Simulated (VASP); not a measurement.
# A VASP study of FeSb (PBEsol + U): structure first, properties next, part 2 of 8

Aim: relax FeSb, then compute properties on the relaxed cell. The start is a cell from a database of measured crystal structures.

VASP 6.6.1; PBEsol, DFT+U (Fe d 5 eV), spin-polarised from a ferromagnetic start; plane waves and PAW (Fe, Sb).

So far: The starting structure; Full relaxation (PBEsol + U).

The database entry behind the starting cell differs from later determinations by our own check (0.1 to 0.3 % short, probably kX units), so it need not match the best structure at ambient conditions.

### 2. Full relaxation (PBEsol + U) (continued)

From OUTCAR (step 2):

```text
ion  position               nearest neighbor table
   1  0.000  0.000  0.000-   2 2.56   2 2.56   4 2.67   3 2.67   4 2.67   3 2.67   4 2.67   3 2.67

  LATTYP: Found a hexagonal cell.
 ALAT       =     4.0600000000
 C/A-ratio  =     1.2635467980

 Subroutine GETGRP returns: Found 24 space group operations
 (whereof 12 operations were pure point group operations)

The static configuration has the point symmetry D_3d.
 The point group associated with its full space group is D_6h.

 Found     30 irreducible k-points:

   k-points           NKPTS =     30   k-points in BZ     NKDIM =     30   number of bands    NBANDS=     21

   dimension x,y,z NGX =    28 NGY =   28 NGZ =   36
   dimension x,y,z NGXF=    56 NGYF=   56 NGZF=   72

   ENCUT  =  400.0 eV  29.40 Ry    5.42 a.u.   6.62  6.62  8.37*2*pi/ulx,y,z

   NELECT =      26.0000    total number of electrons

 k-points in reciprocal lattice and weights: Automatic mesh
   0.00000000  0.00000000  0.00000000       0.003
   0.12500000  0.00000000  0.00000000       0.019
   0.25000000  0.00000000  0.00000000       0.019
   0.37500000  0.00000000  0.00000000       0.019
   0.50000000  0.00000000  0.00000000       0.009
   0.12500000  0.12500000  0.00000000       0.019
   0.25000000  0.12500000  0.00000000       0.038
   0.37500000  0.12500000  0.00000000       0.038
   0.25000000  0.25000000  0.00000000       0.019
[...]
0.25000000  0.25000000  0.40000000       0.038
   0.37500000  0.25000000  0.40000000       0.038

atom =   1  type =  1  l = 2

 onsite density matrix

spin component  1

  0.9478  0.0000  0.0000  0.0026  0.0000
  0.0000  0.9466  0.0000  0.0000  0.0026
  0.0000  0.0000  0.9331 -0.0000  0.0000
  0.0026  0.0000 -0.0000  0.9466  0.0000
  0.0000  0.0026  0.0000  0.0000  0.9478

spin component  2

  0.1529 -0.0000 -0.0000 -0.1035 -0.0000
 -0.0000  0.1158 -0.0000  0.0000 -0.1035
 -0.0000 -0.0000  0.8988  0.0000  0.0000
 -0.1035  0.0000  0.0000  0.1158 -0.0000
 -0.0000 -0.1035  0.0000 -0.0000  0.1529

 occupancies and eigenvectors

  o =  0.0292  v =  0.0000  0.0000  0.0000  0.0000  0.0000  0.6418  0.0000  0.0000  0.7669  0.0000      0.0000  0.0000  0.0000  0.0000  0.0000  0.0000  0.0000  0.0000  0.0000  0.0000
  o =  0.0292  v =  0.0000  0.0000  0.0000  0.0000  0.0000  0.0000 -0.7669  0.0000  0.0000 -0.6418      0.0000  0.0000  0.0000  0.0000  0.0000  0.0000  0.0000  0.0000  0.0000  0.0000
  o =  0.2395  v =  0.0000  0.0000  0.0000  0.0000  0.0000 -0.7669  0.0000  0.0000  0.6418  0.0000      0.0000  0.0000  0.0000  0.0000  0.0000  0.0000  0.0000  0.0000  0.0000  0.0000
  o =  0.2395  v =  0.0000  0.0000  0.0000  0.0000  0.0000  0.0000 -0.6418 -0.0000  0.0000  0.7669      0.0000  0.0000  0.0000  0.0000  0.0000  0.0000  0.0000  0.0000  0.0000  0.0000
  o =  0.8988  v =  0.0000  0.0000  0.0000  0.0000  0.0000  0.0000 -0.0000  1.0000 -0.0000  0.0000      0.0000  0.0000  0.0000  0.0000  0.0000  0.0000  0.0000  0.0000  0.0000  0.0000
  o =  0.9331  v =  0.0000 -0.0000 -1.0000 -0.0000  0.0000  0.0000  0.0000  0.0000  0.0000  0.0000      0.0000  0.0000  0.0000  0.0000  0.0000  0.0000  0.0000  0.0000  0.0000  0.0000
  o =  0.9445  v = -0.6248 -0.0000  0.0000  0.7808  0.0000  0.0000  0.0000  0.0000  0.0000  0.0000      0.0000  0.0000  0.0000  0.0000  0.0000  0.0000  0.0000  0.0000  0.0000  0.0000
  o =  0.9445  v =  0.0000 -0.7808  0.0000 -0.0000  0.6248  0.0000  0.0000  0.0000  0.0000  0.0000      0.0000  0.0000  0.0000  0.0000  0.0000  0.0000  0.0000  0.0000  0.0000  0.0000
  o =  0.9499  v = -0.7808  0.0000  0.0000 -0.6248  0.0000  0.0000  0.0000  0.0000  0.0000  0.0000      0.0000  0.0000  0.0000  0.0000  0.0000  0.0000  0.0000  0.0000  0.0000  0.0000
  o =  0.9499  v =  0.0000  0.6248  0.0000  0.0000  0.7808  0.0000  0.0000  0.0000  0.0000  0.0000      0.0000  0.0000  0.0000  0.0000  0.0000  0.0000  0.0000  0.0000  0.0000  0.0000

atom =   2  type =  1  l = 2

 onsite density matrix

spin component  1

  0.9478 -0.0000  0.0000 -0.0026 -0.0000
 -0.0000  0.9466 -0.0000  0.0000 -0.0026
  0.0000 -0.0000  0.9331 -0.0000  0.0000
 -0.0026  0.0000 -0.0000  0.9466 -0.0000
 -0.0000 -0.0026  0.0000 -0.0000  0.9478

spin component  2

  0.1529  0.0000 -0.0000  0.1035  0.0000
  0.0000  0.1158  0.0000  0.0000  0.1035
 -0.0000  0.0000  0.8988 -0.0000  0.0000
  0.1035  0.0000 -0.0000  0.1158  0.0000
  0.0000  0.1035  0.0000  0.0000  0.1529

 occupancies and eigenvectors

  o =  0.0292  v =  0.0000  0.0000  0.0000  0.0000  0.0000 -0.6418  0.0000 -0.0000  0.7669  0.0000      0.0000  0.0000  0.0000  0.0000  0.0000  0.0000  0.0000  0.0000  0.0000  0.0000
  o =  0.0292  v =  0.0000  0.0000  0.0000  0.0000  0.0000  0.0000 -0.7669 -0.0000 -0.0000  0.6418      0.0000  0.0000  0.0000  0.0000  0.0000  0.0000  0.0000  0.0000  0.0000  0.0000
  o =  0.2395  v =  0.0000  0.0000  0.0000  0.0000  0.0000 -0.7669  0.0000  0.0000 -0.6418 -0.0000      0.0000  0.0000  0.0000  0.0000  0.0000  0.0000  0.0000  0.0000  0.0000  0.0000
  o =  0.2395  v =  0.0000  0.0000  0.0000  0.0000  0.0000  0.0000  0.6418 -0.0000 -0.0000  0.7669      0.0000  0.0000  0.0000  0.0000  0.0000  0.0000  0.0000  0.0000  0.0000  0.0000
  o =  0.8988  v =  0.0000  0.0000  0.0000  0.0000  0.0000  0.0000  0.0000  1.0000  0.0000  0.0000      0.0000  0.0000  0.0000  0.0000  0.0000  0.0000  0.0000  0.0000  0.0000  0.0000
  o =  0.9331  v =  0.0000 -0.0000  1.0000  0.0000 -0.0000  0.0000  0.0000  0.0000  0.0000  0.0000      0.0000  0.0000  0.0000  0.0000  0.0000  0.0000  0.0000  0.0000  0.0000  0.0000
  o =  0.9445  v =  0.6248  0.0000 -0.0000  0.7808  0.0000  0.0000  0.0000  0.0000  0.0000  0.0000      0.0000  0.0000  0.0000  0.0000  0.0000  0.0000  0.0000  0.0000  0.0000  0.0000
  o =  0.9445  v =  0.0000 -0.7808 -0.0000  0.0000 -0.6248  0.0000  0.0000  0.0000  0.0000  0.0000      0.0000  0.0000  0.0000  0.0000  0.0000  0.0000  0.0000  0.0000  0.0000  0.0000
  o =  0.9499  v = -0.7808  0.0000 -0.0000  0.6248  0.0000  0.0000  0.0000  0.0000  0.0000  0.0000      0.0000  0.0000  0.0000  0.0000  0.0000  0.0000  0.0000  0.0000  0.0000  0.0000
  o =  0.9499  v =  0.0000 -0.6248  0.0000  0.0000  0.7808  0.0000  0.0000  0.0000  0.0000  0.0000      0.0000  0.0000  0.0000  0.0000  0.0000  0.0000  0.0000  0.0000  0.0000  0.0000

 average (electrostatic) potential at core
       1 -43.0804       2 -43.0804       3 -85.3250       4 -85.3250

 E-fermi :   6.9259

 spin component 1
 k-point     1 :       0.0000    0.0000    0.0000
  band No.  band energies     occupation
    ...
     11       1.8168      1.00000
     12       1.8168      1.00000
     13       4.5411      1.00000
     14       6.9118      0.65559
     15       6.9118      0.65558
     16       7.5803      0.00000
     17       7.5803      0.00000
     18       9.2654      0.00000
     19       9.9681      0.00000
     20      10.1062      0.00000
    ...

 k-point     2 :       0.1250    0.0000    0.0000
  band No.  band energies     occupation
    ...
     11       1.8075      1.00000
     12       1.8164      1.00000
     13       4.5173      1.00000
     14       5.3573      1.00000
     15       6.0571      1.00000
     16       7.1590      0.00000
     17       8.3426      0.00000
     18       9.5909      0.00000
     19      10.3258      0.00000
     20      11.0970      0.00000
    ...

 k-point     3 :       0.2500    0.0000    0.0000
  band No.  band energies     occupation
    ...
     12       1.8159      1.00000
     13       3.5910      1.00000
     14       4.4445      1.00000
     15       5.0848      1.00000
     16       6.1181      1.00000
     17       8.4512      0.00000
     18       8.9470      0.00000
     19      10.1940      0.00000
     20      11.5479      0.00000
     21      11.7296      0.00000

 k-point     4 :       0.3750    0.0000    0.0000
  band No.  band energies     occupation
    ...
     12       2.3651      1.00000
     13       3.0199      1.00000
     14       4.2955      1.00000
     15       4.3924      1.00000
     16       4.9751      1.00000
     17       7.1548      0.00000
     18       9.1412      0.00000
     19       9.4957      0.00000
     20      11.3781      0.00000
     21      11.4073      0.00000

 k-point     5 :       0.5000    0.0000    0.0000
  band No.  band energies     occupation
    ...
     13       3.6541      1.00000
     14       4.0203      1.00000
     15       4.1257      1.00000
     16       4.1346      1.00000
     17       6.5704      1.00000
     18       9.1720      0.00000
     19       9.2595      0.00000
     20      11.2278      0.00000
     21      11.3260      0.00000

 k-point     6 :       0.1250    0.1250    0.0000
  band No.  band energies     occupation
    ...
     11       1.7930      1.00000
     12       1.8187      1.00000
     13       4.1896      1.00000
     14       4.4747      1.00000
     15       4.7282      1.00000
     16       7.5968      0.00000
     17       7.7377      0.00000
     18       8.8730      0.00000
     19      11.0749      0.00000
     20      11.2382      0.00000
    ...

  Total        0.0051967      0.0051967     -0.0068144      0.0000000     -0.0000000      0.0000000
  in kB        0.0994320      0.0994320     -0.1303854      0.0000000     -0.0000000      0.0000000
  external PRESSURE =       0.0228262 kB  Pullay stress =       0.0000000 kB

  energy-cutoff  :      400.00
  volume of cell :       83.74
      direct lattice vectors                 reciprocal lattice vectors
     4.226844013  0.000000000  0.000000000     0.236583133  0.136591336  0.000000000
    -2.113422006  3.660554293  0.000000000     0.000000000  0.273182671  0.000000000
     0.000000000 -0.000000000  5.411868292     0.000000000 -0.000000000  0.184779072

 POSITION                                       TOTAL-FORCE (eV/Angst)
 -----------------------------------------------------------------------------------
      4.22684     -0.00000      5.41187        -0.000000     -0.000000      0.000000
      4.22684     -0.00000      2.70593        -0.000000     -0.000000      0.000000
     -0.00000      2.44037      1.35297        -0.000000      0.000000      0.000000
      2.11342      1.22018      4.05890         0.000000     -0.000000     -0.000000
 -----------------------------------------------------------------------------------
    total drift:                                0.000000      0.000000      0.000000

  FREE ENERGIE OF THE ION-ELECTRON SYSTEM (eV)
  ---------------------------------------------------
  free  energy   TOTEN  =       -19.9458499749 eV

  energy  without entropy=      -19.9440995046  energy(sigma->0) =      -19.94497474

 reached required accuracy - stopping structural energy minimisation

 total charge
# of ion       s       p       d       tot
------------------------------------------
    1        0.383   0.392   6.137   6.911
    2        0.383   0.392   6.137   6.911
    3        1.157   1.274   0.037   2.467
    4        1.157   1.274   0.037   2.467
--------------------------------------------------
tot          3.079   3.331  12.347  18.758

 magnetization (x)
# of ion       s       p       d       tot
------------------------------------------
    1        0.034   0.025   3.282   3.340
    2        0.034   0.025   3.282   3.340
    3        0.020  -0.152   0.001  -0.131
    4        0.020  -0.152   0.001  -0.131
--------------------------------------------------
tot          0.107  -0.253   6.565   6.419

[... 6 further parts left out ...]
```

The magnetic state follows from one typed start and may not be the lowest. The k-mesh is coarse for a metal. A U on the itinerant d states of such a compound is hard to justify; it moves the bands at the Fermi level and favours large moments. The PAW data sets were made with PBE, which is usual practice but a small mismatch for other functionals. After so large a change of volume the plane waves of the start cell no longer fit, so the final stress carries a basis-set error. The run keeps the 24 symmetry operations of its start, so it cannot find a distortion of lower symmetry.

Relaxation path:

```csv
step,energy less that of the first step (eV),largest force (eV/Å),pressure (GPa),volume (Å³)
1,0.0000,0.0000,12.90,73.23
2,-0.2798,0.0000,-4.33,90.00
3,-0.3719,0.0000,0.03,83.65
4,-0.3718,0.0000,-0.14,83.87
5,-0.3726,0.0000,-0.15,83.87
6,-0.3729,0.0000,-0.14,83.87
7,-0.3727,0.0000,-0.08,83.87
8,-0.3730,0.0000,-0.09,83.87
9,-0.3730,0.0000,-0.13,83.87
10,-0.3730,0.0000,0.09,83.62
11,-0.3730,0.0000,0.00,83.74
```

```csv
"conventional cell, symmetrised",before,after,change
a (Å),4.060,4.227,+4.1 %
b (Å),4.060,4.227,+4.1 %
c (Å),5.130,5.412,+5.5 %
volume (Å³/atom),18.31,20.93,+14.3 %
```

Final coordinates:

```xyz
4
Lattice="4.2268 0.0000 0.0000 -2.1134 3.6606 0.0000 0.0000 0.0000 5.4119" Properties=species:S:1:pos:R:3 pbc="T T T"
Fe    0.0000    0.0000    0.0000
Fe    0.0000    0.0000    2.7059
Sb    0.0000    2.4404    1.3530
Sb    2.1134    1.2202    4.0589
```

Numbers from this step:

```
electrons                                         : 26
bands                                             : 21
irreducible k-points                              : 30
symmetry operations                               : 24
free energy (TOTEN)                               : -19.95 eV
energy at zero smearing                           : -19.94 eV
Fermi energy                                      : 6.926 eV
pressure                                          : 0.002283 GPa
moment of the cell, from the last line of the log : 6.303 μB
metallic                                          : yes
SCF cycles over all ionic steps                   : 101
```

Spin moment in the PAW sphere by atom:

```csv
atom,spin moment in the PAW sphere (μB)
Fe1,3.34
Fe2,3.34
Sb3,-0.13
Sb4,-0.13
```

It ends with forces that vanish by symmetry and a pressure of 0.00 GPa. The volume lies +14.3 % from that of the database's start. That is far more than a functional's usual error.

Wall times in the study that this comes from, which may hold more runs than are used here (VASP, PBEsol+U, spin-polarised, FeSb, 4 atoms, cutoff 400 eV), all on 4 MPI ranks of AMD EPYC 7R43 (Zen 3), shared host:

| run | k-mesh | wall time |
| --- | --- | --- |
| cell relaxation | 8×8×5 | 9.1 min |
| cell relaxation | 7×7×5 | 3.3 min |
| SCF | 7×7×5 | 1.8 min |
| SCF and bands | 7×7×5 | 5.3 min |
| SCF and DOS | 11×11×7 | 4 min |
| finite displacements | 11×11×7 | 58 min |
| SCF and field gradients | 7×7×5 | 90 s |

(Continued in part 3 of 8.)

[Lines on the potential files, build, host, timing and source positions are cut from VASP's logs without a mark.]

[Logs are printed without paths, hosts, clocks, repeated set-up lines and the standing remarks that a program may print on its own settings, such as how far it seeks lower states.]

[Hosts, paths, dates, database ids (printed as entryN), source tags and the programs' standing remarks are cut or masked in the printed files.]

[A measured line is paired with the nearest computed mode of its activity, which favours agreement.]

[In band tables of VASP the shares of atoms and orbitals are scaled to a sum of 1 inside the atoms' spheres.]
